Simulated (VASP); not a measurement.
# ScCu (Pm-3m) in VASP: notebook, part 2 of 2

VASP 6.6.1. Earlier steps stand in the parts before.

**4. Single point, r2SCAN**

This run uses another cell than the first one, of 16.67 Å³/atom, 1.043 times its volume.

POSCAR

```
ScCu
1.0
    3.2184942700      0.0000000000      0.0000000000
    0.0000000000      3.2184942700      0.0000000000
    0.0000000000      0.0000000000      3.2184942700
Sc Cu
1 1
Direct
    0.5000000000      0.5000000000      0.5000000000
    0.0000000000      0.0000000000      0.0000000000
```

INCAR.step1

```
ALGO = Normal ; EDIFF = 1E-4
ENCUT = 520 ; GGA = PE
ISMEAR = -1 ; LASPH = True
LCHARG = False ; LREAL = False
LWAVE = True ; NBANDS = 18
NELM = 100 ; PREC = Accurate
SIGMA = 0.1
```

INCAR.step2

```
ALGO = Normal ; EDIFF = 1E-6
ENCUT = 520 ; ISIF = 2
ISMEAR = -1 ; ISTART = 1
LASPH = True ; LCHARG = True
LELF = True ; LMIXTAU = True
LREAL = False ; LVHAR = True
LWAVE = False ; METAGGA = R2SCAN
NBANDS = 18 ; NELM = 100
PREC = Accurate ; SIGMA = 0.1
```

KPOINTS

```
k-points
0
Gamma
  10 10 10
```

Potentials or basis: VASP PAW PBE potentials, release 64 (Sc_sv, Cu).

Launch:

```console
$ cat potpaw_PBE.64/Sc_sv/POTCAR potpaw_PBE.64/Cu/POTCAR > POTCAR
$ cp INCAR.step1 INCAR
$ mpirun -np 1 vasp_std > vasp.out
$ cp INCAR.step2 INCAR
$ mpirun -np 1 vasp_std > vasp.out
```

OUTCAR:

```text
EDIFF = 1E-6
   ENCUT = 520
   ISIF = 2
   ISMEAR = -1
   ISTART = 1
   LASPH = True
   LREAL = False
   METAGGA = R2SCAN
   NELM = 100
   PREC = Accurate

 ion  position               nearest neighbor table
   1  0.500  0.500  0.500-   2 2.79   2 2.79   2 2.79   2 2.79   2 2.79   2 2.79   2 2.79   2 2.79

   2  0.000  0.000  0.000-   1 2.79   1 2.79   1 2.79   1 2.79   1 2.79   1 2.79   1 2.79   1 2.79

  LATTYP: Found a simple cubic cell.
 ALAT       =     3.2184942700

  Lattice vectors:

 A1 = (   3.2184942700,   0.0000000000,   0.0000000000)
 A2 = (   0.0000000000,   3.2184942700,   0.0000000000)
 A3 = (   0.0000000000,   0.0000000000,   3.2184942700)

Analysis of symmetry for initial positions (statically):
=====================================================================
 Subroutine PRICEL returns:
 Original cell was already a primitive cell.

 Routine SETGRP: Setting up the symmetry group for a
 simple cubic supercell.

 Subroutine GETGRP returns: Found 48 space group operations
 (whereof 48 operations were pure point group operations)
 out of a pool of 48 trial point group operations.

The static configuration has the point symmetry O_h .

Analysis of symmetry for dynamics (positions and initial velocities):
=====================================================================
 Subroutine PRICEL returns:
 Original cell was already a primitive cell.

 Routine SETGRP: Setting up the symmetry group for a
 simple cubic supercell.

 Subroutine GETGRP returns: Found 48 space group operations
 (whereof 48 operations were pure point group operations)
 out of a pool of 48 trial point group operations.

The dynamic configuration has the point symmetry O_h .

 Subroutine INISYM returns: Found 48 space group operations
[... 104 lines left out ...]
   ISYM   =      2    0-nonsym 1-usesym 2-fastsym
   POTIM  = 0.5000    time-step for ionic-motion
   TEBEG  =    0.0;   TEEND  =   0.0 temperature during run
   PSTRESS=    0.0 pullay stress
   NELECT =      22.0000    total number of electrons
   NUPDOWN=      -1.0000    fix difference up-down
   EMIN   =  10.00;   EMAX   =-10.00  energy-range for DOS
   EFERMI =   0.00;   METHOD = LEGACY
   ISMEAR =    -1;   SIGMA  =   0.10  broadening in eV -4-tet -1-fermi 0-gaus
   EFERMI_NEDOS =   21; number of points for ismear=-14 and -15
   IALGO  =     38    algorithm
   IMIX   =      4    mixing-type and parameters
     AMIX     =   0.40;   BMIX     =  1.00
     AMIX_MAG =   1.60;   BMIX_MAG =  1.00
  volume/ion in A,a.u.               =      16.67       112.49
  Fermi-wavevector in a.u.,A,eV,Ry     =   1.425267  2.693365 27.638696  2.031387
  Thomas-Fermi vector in A             =   2.545670
   LORBIT       =      0    0 simple, 1 ext, 2 COOP (PROOUT), +10 PAW based schemes
   METAGGA = R2SCAN    functional components
   LHFCALC =     F    Hartree Fock is set to
   AEXX    =    0.0000 exact exchange contribution
   IVDW    =     0    specifies the selected vdW correction
   LEPSILON=     F    determine dielectric tensor
   LRPA    =     F    only Hartree local field effects (RPA)
 non-spin polarized calculation
  energy-cutoff  :      520.00
  volume of cell :       33.34
 maximum number of plane-waves:       916
 NGX is ok and might be reduce to    24
   NGX = 11   NGY = 11   NGZ = 11

 number of electron      22.0000013 magnetization

 Free energy of the ion-electron system (eV)
  ---------------------------------------------------
  ext. energy  EPLUGINS =         0.00000000
  ---------------------------------------------------
  free energy    TOTEN  =       -22.75309056 eV

  energy without entropy =      -22.70497892  energy(sigma->0) =      -22.72903474

 E-fermi :   5.7718     XC(G=0): -12.1692

 val. band max:        5.7348790459   @ k =   0.3000   0.3000   0.3000
 cond. band min:       5.7750215018   @ k =   0.4000   0.4000   0.1000
 fundamental gap:      0.0401424559
 Fermi energy:         5.7718468148

 k-point     1 :       0.0000    0.0000    0.0000
  band No.  band energies     occupation
      1     -45.9639      2.00000
      2     -23.5042      2.00000
      3     -23.5042      2.00000
      4     -23.5042      2.00000
      5      -1.8556      2.00000
      6       1.6373      2.00000
[... 481 lines left out ...]
      5      -0.0972      2.00000
      6       1.9624      2.00000
[... 10 lines left out ...]
     17      15.0200      0.00000
     18      15.1081      0.00000

 [... further k-points ...]
[... 5 lines left out ...]
  --------------------------------------------------------------------------------------
  -------------------------------------------------------------------------------------
  Total        0.5109727      0.5109727      0.5109727      0.0000000      0.0000000      0.0000000
  in kB       24.5555735     24.5555735     24.5555735      0.0000000      0.0000000      0.0000000
  external PRESSURE =      24.5555735 kB  Pullay stress =       0.0000000 kB

 VOLUME and BASIS-vectors are now :
 -----------------------------------------------------------------------------
  energy-cutoff  :      520.00
  volume of cell :       33.34
      direct lattice vectors                 reciprocal lattice vectors
     3.218494270  0.000000000  0.000000000     0.310704297  0.000000000  0.000000000
     0.000000000  3.218494270  0.000000000     0.000000000  0.310704297  0.000000000
     0.000000000  0.000000000  3.218494270     0.000000000  0.000000000  0.310704297

 POSITION                                       TOTAL-FORCE (eV/Angst)
 -----------------------------------------------------------------------------------
      1.60925      1.60925      1.60925         0.000000      0.000000      0.000000
      0.00000      0.00000      0.00000         0.000000      0.000000      0.000000
 -----------------------------------------------------------------------------------
    total drift:                                0.000000      0.000000     -0.000000

  FREE ENERGIE OF THE ION-ELECTRON SYSTEM (eV)
  ---------------------------------------------------
  free  energy   TOTEN  =       -22.7530905596 eV

  energy  without entropy=      -22.7049789210  energy(sigma->0) =      -22.72903474
```

Run time: 28 s. Hardware: 1 thread of Intel Xeon 6975P-C (Granite Rapids), shared host; peak memory 0.16 GiB.

What came out:

| Quantity | Value |
| --- | --- |
| Free energy | -22.7531 eV |
| Pressure | 2.5 GPa |
| Band gap on the k mesh | none (metal or under the smearing width) |

Caveat: the PAW data sets were made with another functional, which shifts forces and pressure a little.

**5. Single point, r2SCAN**

This run uses another cell than the first one, of 17.01 Å³/atom, 1.064 times its volume.

POSCAR

```
ScCu
1.0
    3.2402415150      0.0000000000      0.0000000000
    0.0000000000      3.2402415150      0.0000000000
    0.0000000000      0.0000000000      3.2402415150
Sc Cu
1 1
Direct
    0.5000000000      0.5000000000      0.5000000000
    0.0000000000      0.0000000000      0.0000000000
```

INCAR.step1

```
  ALGO = Normal
  EDIFF = 1E-4
  ENCUT = 520
  GGA = PE
  ISMEAR = -1
  LASPH = True
  LCHARG = False
  LREAL = False
  LWAVE = True
  NBANDS = 18
  NELM = 60
  PREC = Accurate
  SIGMA = 0.1
```

INCAR.step2

```
  ALGO = Normal
  EDIFF = 1E-6
  ENCUT = 520
  ISIF = 2
  ISMEAR = -1
  ISTART = 1
  LASPH = True
  LCHARG = False
  LMIXTAU = True
  LREAL = False
  LWAVE = False
  METAGGA = R2SCAN
  NBANDS = 18
  NELM = 60
  PREC = Accurate
  SIGMA = 0.1
```

KPOINTS is that of step 4.

Launch:

```console
$ cat potpaw_PBE.64/Sc_sv/POTCAR potpaw_PBE.64/Cu/POTCAR > POTCAR
$ cp INCAR.step1 INCAR
$ mpirun -np 1 vasp_std > vasp.out
$ cp INCAR.step2 INCAR
$ mpirun -np 1 vasp_std > vasp.out
```

Run time: 29 s. Hardware: 1 thread of Intel Xeon 6975P-C (Granite Rapids), shared host; peak memory 0.17 GiB.

It converged, with:

| Property | Result |
| --- | --- |
| Free energy | -22.7590 eV |
| Pressure | 0.3 GPa |
| Band gap on the k mesh | none (metal or under the smearing width) |

Levels at points of the mesh, in eV from the Fermi level:
```
           k point  band 9  band 10  band 11  band 12  band 13  band 14
(0.00, 0.00, 0.00)   -3.13    -3.13     0.71     0.71     3.47     3.47
(0.50, 0.00, 0.00)   -3.26    -3.03    -2.20     0.51     1.58     1.58
(0.50, 0.50, 0.00)   -2.79    -1.86     0.04     0.04     1.11     2.76
(0.50, 0.50, 0.50)   -2.78    -1.56    -1.56    -1.56     3.46     4.26
```

Caveat: the PAW data sets were made with another functional, which shifts forces and pressure a little.

**6. Single point, r2SCAN**

This run uses another cell than the first one, of 17.01 Å³/atom, 1.064 times its volume.

POSCAR

```
ScCu
1.0
    3.2402415100      0.0000000000      0.0000000000
    0.0000000000      3.2402415100      0.0000000000
    0.0000000000      0.0000000000      3.2402415100
Sc Cu
1 1
Direct
    0.5000000000      0.5000000000      0.5000000000
    0.0000000000      0.0000000000      0.0000000000
```

INCAR.step1

```
ALGO = Normal
EDIFF = 1E-4
ENCUT = 520
GGA = PE
ISMEAR = -1
LASPH = True
LCHARG = False
LREAL = False
LWAVE = True
NBANDS = 18
NELM = 100
PREC = Accurate
SIGMA = 0.1
```

INCAR.step2

```
ALGO = Normal
EDIFF = 1E-7
ENCUT = 520
ISIF = 2
ISMEAR = -1
ISTART = 1
LASPH = True
LCHARG = False
LMIXTAU = True
LREAL = False
LWAVE = False
METAGGA = R2SCAN
NBANDS = 18
NELM = 100
PREC = Accurate
SIGMA = 0.1
```

KPOINTS is that of step 5.

Potentials or basis: VASP PAW PBE potentials, release 64 (Sc_sv, Cu).

Launch:

```console
$ cat potpaw_PBE.64/Sc_sv/POTCAR potpaw_PBE.64/Cu/POTCAR > POTCAR
$ cp INCAR.step1 INCAR
$ mpirun -np 1 vasp_std > vasp.out
$ cp INCAR.step2 INCAR
$ mpirun -np 1 vasp_std > vasp.out
```

OUTCAR:

```text
EDIFF = 1E-7
   ENCUT = 520
   ISIF = 2
   ISMEAR = -1
   ISTART = 1
   LASPH = True
   LREAL = False
   METAGGA = R2SCAN
   NELM = 100
   PREC = Accurate

 ion  position               nearest neighbor table
   1  0.500  0.500  0.500-   2 2.81   2 2.81   2 2.81   2 2.81   2 2.81   2 2.81   2 2.81   2 2.81

   2  0.000  0.000  0.000-   1 2.81   1 2.81   1 2.81   1 2.81   1 2.81   1 2.81   1 2.81   1 2.81

  LATTYP: Found a simple cubic cell.
 ALAT       =     3.2402415100

  Lattice vectors:

 A1 = (   3.2402415100,   0.0000000000,   0.0000000000)
 A2 = (   0.0000000000,   3.2402415100,   0.0000000000)
 A3 = (   0.0000000000,   0.0000000000,   3.2402415100)

Analysis of symmetry for initial positions (statically):
=====================================================================
 Subroutine PRICEL returns:
 Original cell was already a primitive cell.

 Routine SETGRP: Setting up the symmetry group for a
 simple cubic supercell.

 Subroutine GETGRP returns: Found 48 space group operations
 (whereof 48 operations were pure point group operations)
[... 155 lines left out ...]
 Free energy of the ion-electron system (eV)
  ---------------------------------------------------
  ext. energy  EPLUGINS =         0.00000000
  ---------------------------------------------------
  free energy    TOTEN  =       -22.75897420 eV

  energy without entropy =      -22.71056744  energy(sigma->0) =      -22.73477082

 E-fermi :   5.5968     XC(G=0): -12.0619

 val. band max:        5.5948233733   @ k =   0.4000   0.4000   0.1000
 cond. band min:       5.6158409737   @ k =   0.3000   0.3000   0.1000
 fundamental gap:      0.0210176004
 Fermi energy:         5.5968222205

 k-point     1 :       0.0000    0.0000    0.0000
  band No.  band energies     occupation
      1     -46.1947      2.00000
      2     -23.7373      2.00000
      3     -23.7373      2.00000
      4     -23.7373      2.00000
      5      -1.9452      2.00000
      6       1.5510      2.00000
[... 481 lines left out ...]
      5      -0.2128      2.00000
      6       1.8650      2.00000
[... 10 lines left out ...]
     17      14.6748      0.00000
     18      14.7762      0.00000

 [... further k-points ...]
[... 5 lines left out ...]
  --------------------------------------------------------------------------------------
  -------------------------------------------------------------------------------------
  Total        0.0587326      0.0587326      0.0587326     -0.0000000      0.0000000      0.0000000
  in kB        2.7660372      2.7660372      2.7660372     -0.0000000      0.0000000      0.0000000
  external PRESSURE =       2.7660372 kB  Pullay stress =       0.0000000 kB

 VOLUME and BASIS-vectors are now :
 -----------------------------------------------------------------------------
  energy-cutoff  :      520.00
  volume of cell :       34.02
      direct lattice vectors                 reciprocal lattice vectors
     3.240241510  0.000000000  0.000000000     0.308618971  0.000000000  0.000000000
     0.000000000  3.240241510  0.000000000     0.000000000  0.308618971  0.000000000
     0.000000000  0.000000000  3.240241510     0.000000000  0.000000000  0.308618971

 POSITION                                       TOTAL-FORCE (eV/Angst)
 -----------------------------------------------------------------------------------
      1.62012      1.62012      1.62012         0.000000      0.000000      0.000000
      0.00000      0.00000      0.00000         0.000000      0.000000      0.000000
 -----------------------------------------------------------------------------------
    total drift:                                0.000000      0.000000     -0.000000

  FREE ENERGIE OF THE ION-ELECTRON SYSTEM (eV)
  ---------------------------------------------------
  free  energy   TOTEN  =       -22.7589741954 eV

  energy  without entropy=      -22.7105674367  energy(sigma->0) =      -22.73477082
```

OUTCAR.step1:

```text
EDIFF = 1E-4
   ENCUT = 520
   GGA = PE
   ISMEAR = -1
   LASPH = True
[... 726 lines left out ...]
      1.62012      1.62012      1.62012         0.000000      0.000000      0.000000
      0.00000      0.00000      0.00000         0.000000      0.000000      0.000000
 -----------------------------------------------------------------------------------
    total drift:                                0.000000      0.000000     -0.000000

  FREE ENERGIE OF THE ION-ELECTRON SYSTEM (eV)
  ---------------------------------------------------
  free  energy   TOTEN  =       -10.5432987282 eV

  energy  without entropy=      -10.4913638220  energy(sigma->0) =      -10.51733128
```

OSZICAR.step1:

```text
N       E                     dE             d eps       ncg     rms          rms(c)
DAV:   1     0.214574980093E+03    0.21457E+03   -0.11173E+04  2048   0.168E+03
DAV:   2    -0.348642195797E+01   -0.21806E+03   -0.21301E+03  2016   0.405E+02
DAV:   3    -0.123516960159E+02   -0.88653E+01   -0.86672E+01  2556   0.113E+02
DAV:   4    -0.125124824491E+02   -0.16079E+00   -0.16045E+00  2906   0.148E+01
DAV:   5    -0.125141623773E+02   -0.16799E-02   -0.16798E-02  2788   0.126E+00    0.120E+01
DAV:   6    -0.121190915038E+02    0.39507E+00   -0.20875E+01  2058   0.959E+01    0.747E+00
DAV:   7    -0.105863058986E+02    0.15328E+01   -0.57874E+00  2692   0.462E+01    0.142E+00
DAV:   8    -0.105585111795E+02    0.27795E-01   -0.20407E-01  2918   0.417E+00    0.105E+00
DAV:   9    -0.105512518351E+02    0.72593E-02   -0.12555E-01  2644   0.751E+00    0.634E-01
DAV:  10    -0.105433638959E+02    0.78879E-02   -0.35422E-02  2818   0.394E+00    0.789E-02
DAV:  11    -0.105432987282E+02    0.65168E-04   -0.81616E-04  2878   0.481E-01
   1 F= -.10543299E+02 E0= -.10517331E+02  d E =-.519349E-01
```

Run time: 32 s. Hardware: 1 thread of Intel Xeon 6975P-C (Granite Rapids), shared host; peak memory 0.16 GiB.

Results:

* Free energy: -22.7590 eV
* Pressure: 0.3 GPa
* Band gap on the k mesh: none (metal or under the smearing width)

Levels at points of the mesh, in eV from the Fermi level:
```
           k point  band 9  band 10  band 11  band 12  band 13  band 14
(0.00, 0.00, 0.00)   -3.13    -3.13     0.71     0.71     3.47     3.47
(0.50, 0.00, 0.00)   -3.26    -3.03    -2.20     0.51     1.58     1.58
(0.50, 0.50, 0.00)   -2.79    -1.86     0.04     0.04     1.11     2.76
(0.50, 0.50, 0.50)   -2.77    -1.56    -1.56    -1.56     3.46     4.26
```

Caveat: the PAW data sets were made with another functional, which shifts forces and pressure a little.

**7. The runs side by side**

```csv
cell,gap on the mesh (eV),pressure (GPa)
"Pm-3m, 15.99 Å³/atom",none,7.2
"Pm-3m, 16.33 Å³/atom",none,4.6
"Pm-3m, 16.67 Å³/atom",none,2.5
"Pm-3m, 17.01 Å³/atom",none,0.3
```

Alike in all rows: task single point; level r2SCAN; potentials or basis VASP PAW PBE potentials, release 64 (Sc_sv, Cu); no spin polarisation; k mesh 10 × 10 × 10; cutoff (eV) 520; smearing fermi-dirac 0.1 eV.

Every run on the cell as given and a fine mesh finds a metal.

Caveats: the PAW data sets were made with another functional, which shifts forces and pressure a little.

Total energies depend on the potentials used, so only differences within one code and one set of settings carry meaning.
